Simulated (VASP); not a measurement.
# YF3 (Waimirite-(Y)): NMR shieldings, part 2 of 3

Wanted: the shieldings and field gradients at the nuclei of YF3 (Waimirite-(Y)). The cell has space group Pnma. The start is a cell from a database of measured crystal structures.

VASP 6.6.1, plane waves and PAW; the level of theory is named at each step.

So far. Step 2 (Ground state): The cell has a gap of 7.65 eV on this mesh and a pressure of -6.8 GPa, which holds the misfit of the given cell and coordinates with this functional, and any error of cutoff, mesh and data sets. Spin-orbit coupling is left out, which can shift or reorder these edges. Forces of up to 0.12 eV/Å remain in these settings, with PBE data sets under LDA.

**3. Shielding tensors**

This step: chemical shifts by linear response (GIPAW), LDA; plane waves and PAW (Y_sv, F) (VASP 6.6.1).

LCHIMAG computes the induced currents by linear response. It needs tightly converged orbitals and a cutoff well above the default; LEFG adds the field gradients at no cost.

The input, INCAR:

```
SYSTEM = YF3
PREC = Accurate
ENCUT = 520
EDIFF = 1E-08
NELM = 100
ISMEAR = 0
SIGMA = 0.01
LREAL = Auto
ALGO = Normal
GGA = CA
NBANDS = 80
LASPH = .TRUE.
LWAVE = .FALSE.
LCHARG = .FALSE.
KPAR = 8
LCHIMAG = .TRUE.
LEFG = .TRUE.
DQ = 0.001
ICHIBARE = 1
LNMR_SYM_RED = .TRUE.
```

The input, POSCAR:

```
YF3
1.0
    6.3537000000      0.0000000000      0.0000000000
    0.0000000000      6.8545000000      0.0000000000
    0.0000000000      0.0000000000      4.3953000000
Y F
4 12
Direct
    0.6327000000      0.7500000000      0.9409000000
    0.8673000000      0.2500000000      0.4409000000
    0.1327000000      0.7500000000      0.5591000000
    0.3673000000      0.2500000000      0.0591000000
    0.1652000000      0.4357000000      0.3755000000
    0.3348000000      0.5643000000      0.8755000000
    0.6652000000      0.0643000000      0.1245000000
    0.8348000000      0.9357000000      0.6245000000
    0.8348000000      0.5643000000      0.6245000000
    0.6652000000      0.4357000000      0.1245000000
    0.3348000000      0.9357000000      0.8755000000
    0.1652000000      0.0643000000      0.3755000000
    0.4773000000      0.7500000000      0.4090000000
    0.0227000000      0.2500000000      0.9090000000
    0.9773000000      0.7500000000      0.0910000000
    0.5227000000      0.2500000000      0.5910000000
```

The input, KPOINTS:

```
Automatic mesh
0
Gamma
4 4 4
0 0 0
```

Potentials, in the order of the species: Y_sv and F (LDA family, release 64).

Run with:

```bash
$ mpirun -np 8 vasp_std
```

The program printed:

```text
[banner, memory and clock lines left out]
running    8 mpi-ranks, on    1 nodes
 distrk:  each k-point on    1 cores,    8 groups
 distr:  one band on    1 cores,    1 groups

 POSCAR found type information on POSCAR Y F
 POSCAR found :  2 types and      16 ions
|                                                                             |
|           W    W    AA    RRRRR   N    N  II  N    N   GGGG   !!!           |
|           W    W   A  A   R    R  NN   N  II  NN   N  G    G  !!!           |
|           W    W  A    A  R    R  N N  N  II  N N  N  G       !!!           |
|           W WW W  AAAAAA  RRRRR   N  N N  II  N  N N  G  GGG   !            |
|           WW  WW  A    A  R   R   N   NN  II  N   NN  G    G                |
|           W    W  A    A  R    R  N    N  II  N    N   GGGG   !!!           |
|                                                                             |
|     For optimal performance we recommend to set                             |
|       NCORE = 2 up to number-of-cores-per-socket                            |
|     NCORE specifies how many cores store one orbital (NPAR=cpu/NCORE).      |
|     This setting can greatly improve the performance of VASP for DFT.       |
|     The default, NCORE=1 might be grossly inefficient on modern             |
|     multi-core architectures or massively parallel machines. Do your        |
|     Unfortunately you need to use the default for GW and RPA                |
|     calculations (for HF NCORE is supported but not extensively tested      |
|     yet).                                                                   |
|                                                                             |

 LDA part: xc-table for (Slater(with rela. corr.)+CA(PZ))
 , standard interpolation
 POSCAR, INCAR and KPOINTS ok, starting setup
 FFT: planning ... GRIDC
 FFT: planning ... GRID_SOFT
 FFT: planning ... GRID
 WAVECAR not read
 entering main loop
       N       E                     dE             d eps       ncg     rms          rms(c)
DAV:   1     0.101001377897E+04    0.10100E+04   -0.72865E+04  4352   0.164E+03
DAV:   2    -0.611377510423E+02   -0.10712E+04   -0.10389E+04  5136   0.427E+02
DAV:   3    -0.131030632760E+03   -0.69893E+02   -0.69614E+02  5328   0.104E+02
DAV:   4    -0.136097008269E+03   -0.50664E+01   -0.50607E+01  7136   0.175E+01
DAV:   5    -0.136155779836E+03   -0.58772E-01   -0.58760E-01  5112   0.258E+00    0.598E+01
DAV:   6    -0.124132333360E+03    0.12023E+02   -0.46518E+01  4824   0.265E+01    0.527E+01
DAV:   7    -0.123737351040E+03    0.39498E+00   -0.48340E+00  6440   0.684E+00    0.331E+01
DAV:   8    -0.123589796100E+03    0.14755E+00   -0.86859E-01  4872   0.443E+00    0.359E+00
DAV:   9    -0.123565905643E+03    0.23890E-01   -0.31683E-01  5280   0.221E+00    0.998E-01
DAV:  10    -0.123564644886E+03    0.12608E-02   -0.23390E-02  4976   0.697E-01    0.305E-01
DAV:  11    -0.123565130024E+03   -0.48514E-03   -0.37119E-03  5176   0.267E-01    0.208E-01
DAV:  12    -0.123564953975E+03    0.17605E-03   -0.83816E-04  5384   0.135E-01    0.637E-02
DAV:  13    -0.123564898891E+03    0.55084E-04   -0.32081E-04  5184   0.945E-02    0.253E-02
DAV:  14    -0.123564895219E+03    0.36714E-05   -0.40023E-05  5624   0.326E-02    0.161E-02
DAV:  15    -0.123564894499E+03    0.72052E-06   -0.14249E-05  5160   0.145E-02    0.128E-02
DAV:  16    -0.123564894192E+03    0.30695E-06   -0.21679E-06  5160   0.736E-03    0.266E-03
DAV:  17    -0.123564894186E+03    0.59699E-08   -0.35676E-07  4944   0.278E-03    0.933E-04
DAV:  18    -0.123564894183E+03    0.28049E-08   -0.13091E-08  3072   0.523E-04
ion   1
     0.0000000     0.0000000    -0.0000000    -1.3510226    -1.3558666     0.4878192
     0.0000519     0.0000000    -0.0000000    -1.3510226    -1.3558666     0.4878192
     0.0000714     0.0000000    -0.0000000    -1.3510226    -1.3558666     0.4878192
     0.0000984     0.0000000    -0.0000000    -1.3510226    -1.3558666     0.4878192
     0.0001355     0.0000000    -0.0000000    -1.3510226    -1.3558666     0.4878192

     0.0000000     0.0000000    -0.0000000   -36.9486635   -40.5837354    11.6058622
     0.0000519     0.0000000    -0.0000000   -36.9465144   -40.5813419    11.6052369
     0.0000714     0.0000000    -0.0000000   -36.9453507   -40.5800446    11.6049015
     0.0000984     0.0000000    -0.0000000   -36.9434884   -40.5779676    11.6043669
     0.0001355     0.0000000    -0.0000000   -36.9405224   -40.5746585    11.6035188

ion   2
     0.0000000     0.0000000     0.0000000    -1.3510226     1.3558666     0.4878192
     0.0000519     0.0000000     0.0000000    -1.3510226     1.3558666     0.4878192
     0.0000714     0.0000000     0.0000000    -1.3510226     1.3558666     0.4878192
     0.0000984     0.0000000     0.0000000    -1.3510226     1.3558666     0.4878192
     0.0001355     0.0000000     0.0000000    -1.3510226     1.3558666     0.4878192

     0.0000000     0.0000000     0.0000000   -36.9486635    40.5837354    11.6058622
     0.0000519     0.0000000     0.0000000   -36.9465144    40.5813419    11.6052369
     0.0000714     0.0000000     0.0000000   -36.9453507    40.5800446    11.6049015
     0.0000984     0.0000000     0.0000000   -36.9434884    40.5779676    11.6043669
     0.0001355     0.0000000     0.0000000   -36.9405224    40.5746585    11.6035188

ion   3
     0.0000000     0.0000000     0.0000000    -1.3510226     1.3558666     0.4878192
     0.0000519     0.0000000     0.0000000    -1.3510226     1.3558666     0.4878192
     0.0000714     0.0000000     0.0000000    -1.3510226     1.3558666     0.4878192
     0.0000984     0.0000000     0.0000000    -1.3510226     1.3558666     0.4878192
     0.0001355     0.0000000     0.0000000    -1.3510226     1.3558666     0.4878192

     0.0000000     0.0000000     0.0000000   -36.9486635    40.5837354    11.6058622
     0.0000519     0.0000000     0.0000000   -36.9465144    40.5813419    11.6052369
     0.0000714     0.0000000     0.0000000   -36.9453507    40.5800446    11.6049015
     0.0000984     0.0000000     0.0000000   -36.9434884    40.5779676    11.6043669
     0.0001355     0.0000000     0.0000000   -36.9405224    40.5746585    11.6035188

ion   4
     0.0000000     0.0000000    -0.0000000    -1.3510226    -1.3558666     0.4878192
     0.0000519     0.0000000    -0.0000000    -1.3510226    -1.3558666     0.4878192
     0.0000714     0.0000000    -0.0000000    -1.3510226    -1.3558666     0.4878192
     0.0000984     0.0000000    -0.0000000    -1.3510226    -1.3558666     0.4878192
     0.0001355     0.0000000    -0.0000000    -1.3510226    -1.3558666     0.4878192

     0.0000000     0.0000000    -0.0000000   -36.9486635   -40.5837354    11.6058622
[...]
RMM:   2    -0.411675668210E+03   -0.11984E+02   -0.41260E+01  8011   0.131E+01
RMM:   3    -0.412732139596E+03   -0.10565E+01   -0.23975E+00  8223   0.290E+00
RMM:   4    -0.412787332601E+03   -0.55193E-01   -0.11041E-01  8066   0.633E-01
RMM:   5    -0.412790280546E+03   -0.29479E-02   -0.75932E-03  8201   0.161E-01
RMM:   6    -0.412790534504E+03   -0.25396E-03   -0.63935E-04  7885   0.444E-02
RMM:   7    -0.412790560399E+03   -0.25895E-04   -0.72667E-05  7614   0.132E-02
RMM:   8    -0.412790563572E+03   -0.31727E-05   -0.84362E-06  6589   0.411E-03
RMM:   9    -0.412790563973E+03   -0.40130E-06   -0.10805E-06  4676   0.138E-03
RMM:  10    -0.412790564025E+03   -0.51727E-07   -0.14643E-07  3597   0.564E-04
RMM:  11    -0.412790564032E+03   -0.74667E-08   -0.18669E-08  3161   0.296E-04
BDIR= 3  IDIR= 1  IQ=  0
DAV:   1    -0.285469330120E+04   -0.28547E+04   -0.13656E-08  2976   0.562E-04
DAV:   2    -0.285469330120E+04   -0.19645E-09   -0.21788E-09  2776   0.180E-04
       N       E                     dE             d eps       ncg     rms
RMM:   1    -0.399694189244E+03   -0.39969E+03   -0.46062E+02  5739   0.685E+01
RMM:   2    -0.411677190482E+03   -0.11983E+02   -0.41251E+01  8012   0.131E+01
RMM:   3    -0.412733437143E+03   -0.10562E+01   -0.23972E+00  8220   0.290E+00
RMM:   4    -0.412788592807E+03   -0.55156E-01   -0.11025E-01  8067   0.633E-01
RMM:   5    -0.412791536813E+03   -0.29440E-02   -0.75825E-03  8200   0.161E-01
RMM:   6    -0.412791790591E+03   -0.25378E-03   -0.63878E-04  7886   0.444E-02
RMM:   7    -0.412791816475E+03   -0.25884E-04   -0.72634E-05  7612   0.132E-02
RMM:   8    -0.412791819649E+03   -0.31734E-05   -0.84376E-06  6581   0.411E-03
RMM:   9    -0.412791820050E+03   -0.40138E-06   -0.10808E-06  4680   0.138E-03
RMM:  10    -0.412791820102E+03   -0.51751E-07   -0.14649E-07  3592   0.564E-04
RMM:  11    -0.412791820109E+03   -0.74687E-08   -0.18671E-08  3167   0.296E-04
BDIR= 3  IDIR= 1  IQ=  1
DAV:   1    -0.285469483058E+04   -0.28547E+04   -0.10947E-01  4536   0.136E+00
DAV:   2    -0.285469582054E+04   -0.98996E-03   -0.98996E-03  5512   0.328E-01
DAV:   3    -0.285469587035E+04   -0.49812E-04   -0.49812E-04  6456   0.579E-02
DAV:   4    -0.285469587089E+04   -0.54096E-06   -0.54088E-06  5600   0.732E-03
DAV:   5    -0.285469587091E+04   -0.15924E-07   -0.15941E-07  5280   0.904E-04
DAV:   6    -0.285469587091E+04   -0.19054E-09   -0.27922E-09  3448   0.157E-04
       N       E                     dE             d eps       ncg     rms
RMM:   1    -0.399694969428E+03   -0.39969E+03   -0.46062E+02  5739   0.685E+01
RMM:   2    -0.411676747380E+03   -0.11982E+02   -0.41242E+01  8013   0.131E+01
RMM:   3    -0.412732840754E+03   -0.10561E+01   -0.23978E+00  8223   0.290E+00
RMM:   4    -0.412787863208E+03   -0.55022E-01   -0.10975E-01  8065   0.632E-01
RMM:   5    -0.412790801510E+03   -0.29383E-02   -0.75753E-03  8200   0.161E-01
RMM:   6    -0.412791055147E+03   -0.25364E-03   -0.63817E-04  7888   0.444E-02
RMM:   7    -0.412791081024E+03   -0.25877E-04   -0.72611E-05  7612   0.132E-02
RMM:   8    -0.412791084198E+03   -0.31735E-05   -0.84366E-06  6590   0.411E-03
RMM:   9    -0.412791084599E+03   -0.40137E-06   -0.10810E-06  4679   0.138E-03
RMM:  10    -0.412791084651E+03   -0.51772E-07   -0.14656E-07  3596   0.564E-04
RMM:  11    -0.412791084658E+03   -0.74709E-08   -0.18683E-08  3158   0.296E-04
BDIR= 3  IDIR= 2  IQ= -1
DAV:   1    -0.285469001791E+04   -0.28547E+04   -0.10893E-01  4752   0.136E+00
DAV:   2    -0.285469091474E+04   -0.89683E-03   -0.89683E-03  5384   0.315E-01
DAV:   3    -0.285469095678E+04   -0.42048E-04   -0.42048E-04  6352   0.524E-02
DAV:   4    -0.285469095737E+04   -0.58485E-06   -0.58499E-06  5624   0.684E-03
DAV:   5    -0.285469095738E+04   -0.16314E-07   -0.16279E-07  5128   0.898E-04
DAV:   6    -0.285469095739E+04   -0.23738E-09   -0.22918E-09  3448   0.146E-04
       N       E                     dE             d eps       ncg     rms
RMM:   1    -0.398901325525E+03   -0.39890E+03   -0.46967E+02  5728   0.685E+01
RMM:   2    -0.411759506732E+03   -0.12858E+02   -0.43237E+01  7991   0.133E+01
RMM:   3    -0.412807513685E+03   -0.10480E+01   -0.23036E+00  8262   0.301E+00
RMM:   4    -0.412866044955E+03   -0.58531E-01   -0.12194E-01  8093   0.685E-01
RMM:   5    -0.412869193800E+03   -0.31488E-02   -0.78767E-03  8273   0.176E-01
RMM:   6    -0.412869483810E+03   -0.29001E-03   -0.74055E-04  8209   0.499E-02
RMM:   7    -0.412869513767E+03   -0.29958E-04   -0.82951E-05  8123   0.150E-02
RMM:   8    -0.412869517445E+03   -0.36780E-05   -0.99920E-06  6987   0.470E-03
RMM:   9    -0.412869517913E+03   -0.46741E-06   -0.12186E-06  4879   0.157E-03
RMM:  10    -0.412869517973E+03   -0.60157E-07   -0.17878E-07  3757   0.634E-04
RMM:  11    -0.412869517981E+03   -0.86351E-08   -0.20925E-08  3330   0.315E-04
BDIR= 3  IDIR= 2  IQ=  0
DAV:   1    -0.285469330120E+04   -0.28547E+04   -0.13655E-08  2976   0.562E-04
DAV:   2    -0.285469330120E+04   -0.31241E-09   -0.21668E-09  2776   0.180E-04
       N       E                     dE             d eps       ncg     rms
RMM:   1    -0.398901923948E+03   -0.39890E+03   -0.46971E+02  5728   0.685E+01
RMM:   2    -0.411759050225E+03   -0.12857E+02   -0.43215E+01  7988   0.133E+01
RMM:   3    -0.412808262863E+03   -0.10492E+01   -0.23073E+00  8266   0.301E+00
RMM:   4    -0.412866734434E+03   -0.58472E-01   -0.12141E-01  8087   0.684E-01
RMM:   5    -0.412869877144E+03   -0.31427E-02   -0.78693E-03  8264   0.176E-01
RMM:   6    -0.412870166567E+03   -0.28942E-03   -0.73837E-04  8042   0.497E-02
RMM:   7    -0.412870196463E+03   -0.29896E-04   -0.82730E-05  7962   0.149E-02
RMM:   8    -0.412870200128E+03   -0.36658E-05   -0.99516E-06  6890   0.468E-03
RMM:   9    -0.412870200595E+03   -0.46668E-06   -0.12156E-06  4857   0.157E-03
RMM:  10    -0.412870200655E+03   -0.59967E-07   -0.17828E-07  3712   0.633E-04
RMM:  11    -0.412870200664E+03   -0.86202E-08   -0.20873E-08  3332   0.316E-04
BDIR= 3  IDIR= 2  IQ=  1
DAV:   1    -0.285469470263E+04   -0.28547E+04   -0.10893E-01  4744   0.136E+00
DAV:   2    -0.285469559931E+04   -0.89667E-03   -0.89667E-03  5392   0.315E-01
DAV:   3    -0.285469564171E+04   -0.42402E-04   -0.42402E-04  6344   0.525E-02
DAV:   4    -0.285469564225E+04   -0.54451E-06   -0.54461E-06  5616   0.677E-03
DAV:   5    -0.285469564227E+04   -0.16561E-07   -0.16393E-07  5160   0.891E-04
DAV:   6    -0.285469564227E+04   -0.10914E-09   -0.22395E-09  3456   0.145E-04
       N       E                     dE             d eps       ncg     rms
RMM:   1    -0.398901747439E+03   -0.39890E+03   -0.46968E+02  5728   0.685E+01
RMM:   2    -0.411759090114E+03   -0.12857E+02   -0.43216E+01  7990   0.133E+01
RMM:   3    -0.412807024688E+03   -0.10479E+01   -0.23026E+00  8264   0.301E+00
RMM:   4    -0.412865429889E+03   -0.58405E-01   -0.12139E-01  8093   0.684E-01
RMM:   5    -0.412868569236E+03   -0.31393E-02   -0.78583E-03  8276   0.176E-01
RMM:   6    -0.412868858417E+03   -0.28918E-03   -0.73814E-04  8204   0.498E-02
RMM:   7    -0.412868888323E+03   -0.29906E-04   -0.82736E-05  8126   0.150E-02
RMM:   8    -0.412868891992E+03   -0.36689E-05   -0.99757E-06  6978   0.470E-03
RMM:   9    -0.412868892459E+03   -0.46663E-06   -0.12149E-06  4876   0.157E-03
RMM:  10    -0.412868892519E+03   -0.59923E-07   -0.17829E-07  3759   0.634E-04
RMM:  11    -0.412868892528E+03   -0.86044E-08   -0.20819E-08  3333   0.315E-04
       N       E                     dE             d eps       ncg     rms
RLQ:   1    -0.765363262914E+01   -0.76536E+01   -0.12846E+01  6954   0.831E+00
RLQ:   2    -0.790253386552E+01   -0.24890E+00   -0.49478E-01  7840   0.140E+00
RLQ:   3    -0.791432364376E+01   -0.11790E-01   -0.29853E-02  8177   0.251E-01
RLQ:   4    -0.791495644346E+01   -0.63280E-03   -0.11380E-03  8159   0.521E-02
RLQ:   5    -0.791498263821E+01   -0.26195E-04   -0.63888E-05  7856   0.113E-02
RLQ:   6    -0.791498357777E+01   -0.93957E-06   -0.22347E-06  7155   0.230E-03
RLQ:   7    -0.791498362829E+01   -0.50511E-07   -0.10714E-07  5589   0.583E-04
RLQ:   8    -0.791498363067E+01   -0.23832E-08   -0.34478E-09  3037   0.223E-04
```

It took 44 min on 8 MPI ranks of AMD EPYC 7R43, shared host; peak memory 13 GiB; 5.8 h of CPU time.

(Part 2 of 3 ends here.)

[Lines on the potential files, build, host, timing and source positions are cut from VASP's logs without a mark.]

[Logs are printed without paths, hosts, clocks, repeated set-up lines and the standing remarks that a program may print on its own settings, such as how far it seeks lower states.]

[Hosts, paths, dates, database ids (printed as entryN), source tags and the programs' standing remarks are cut or masked in the printed files.]
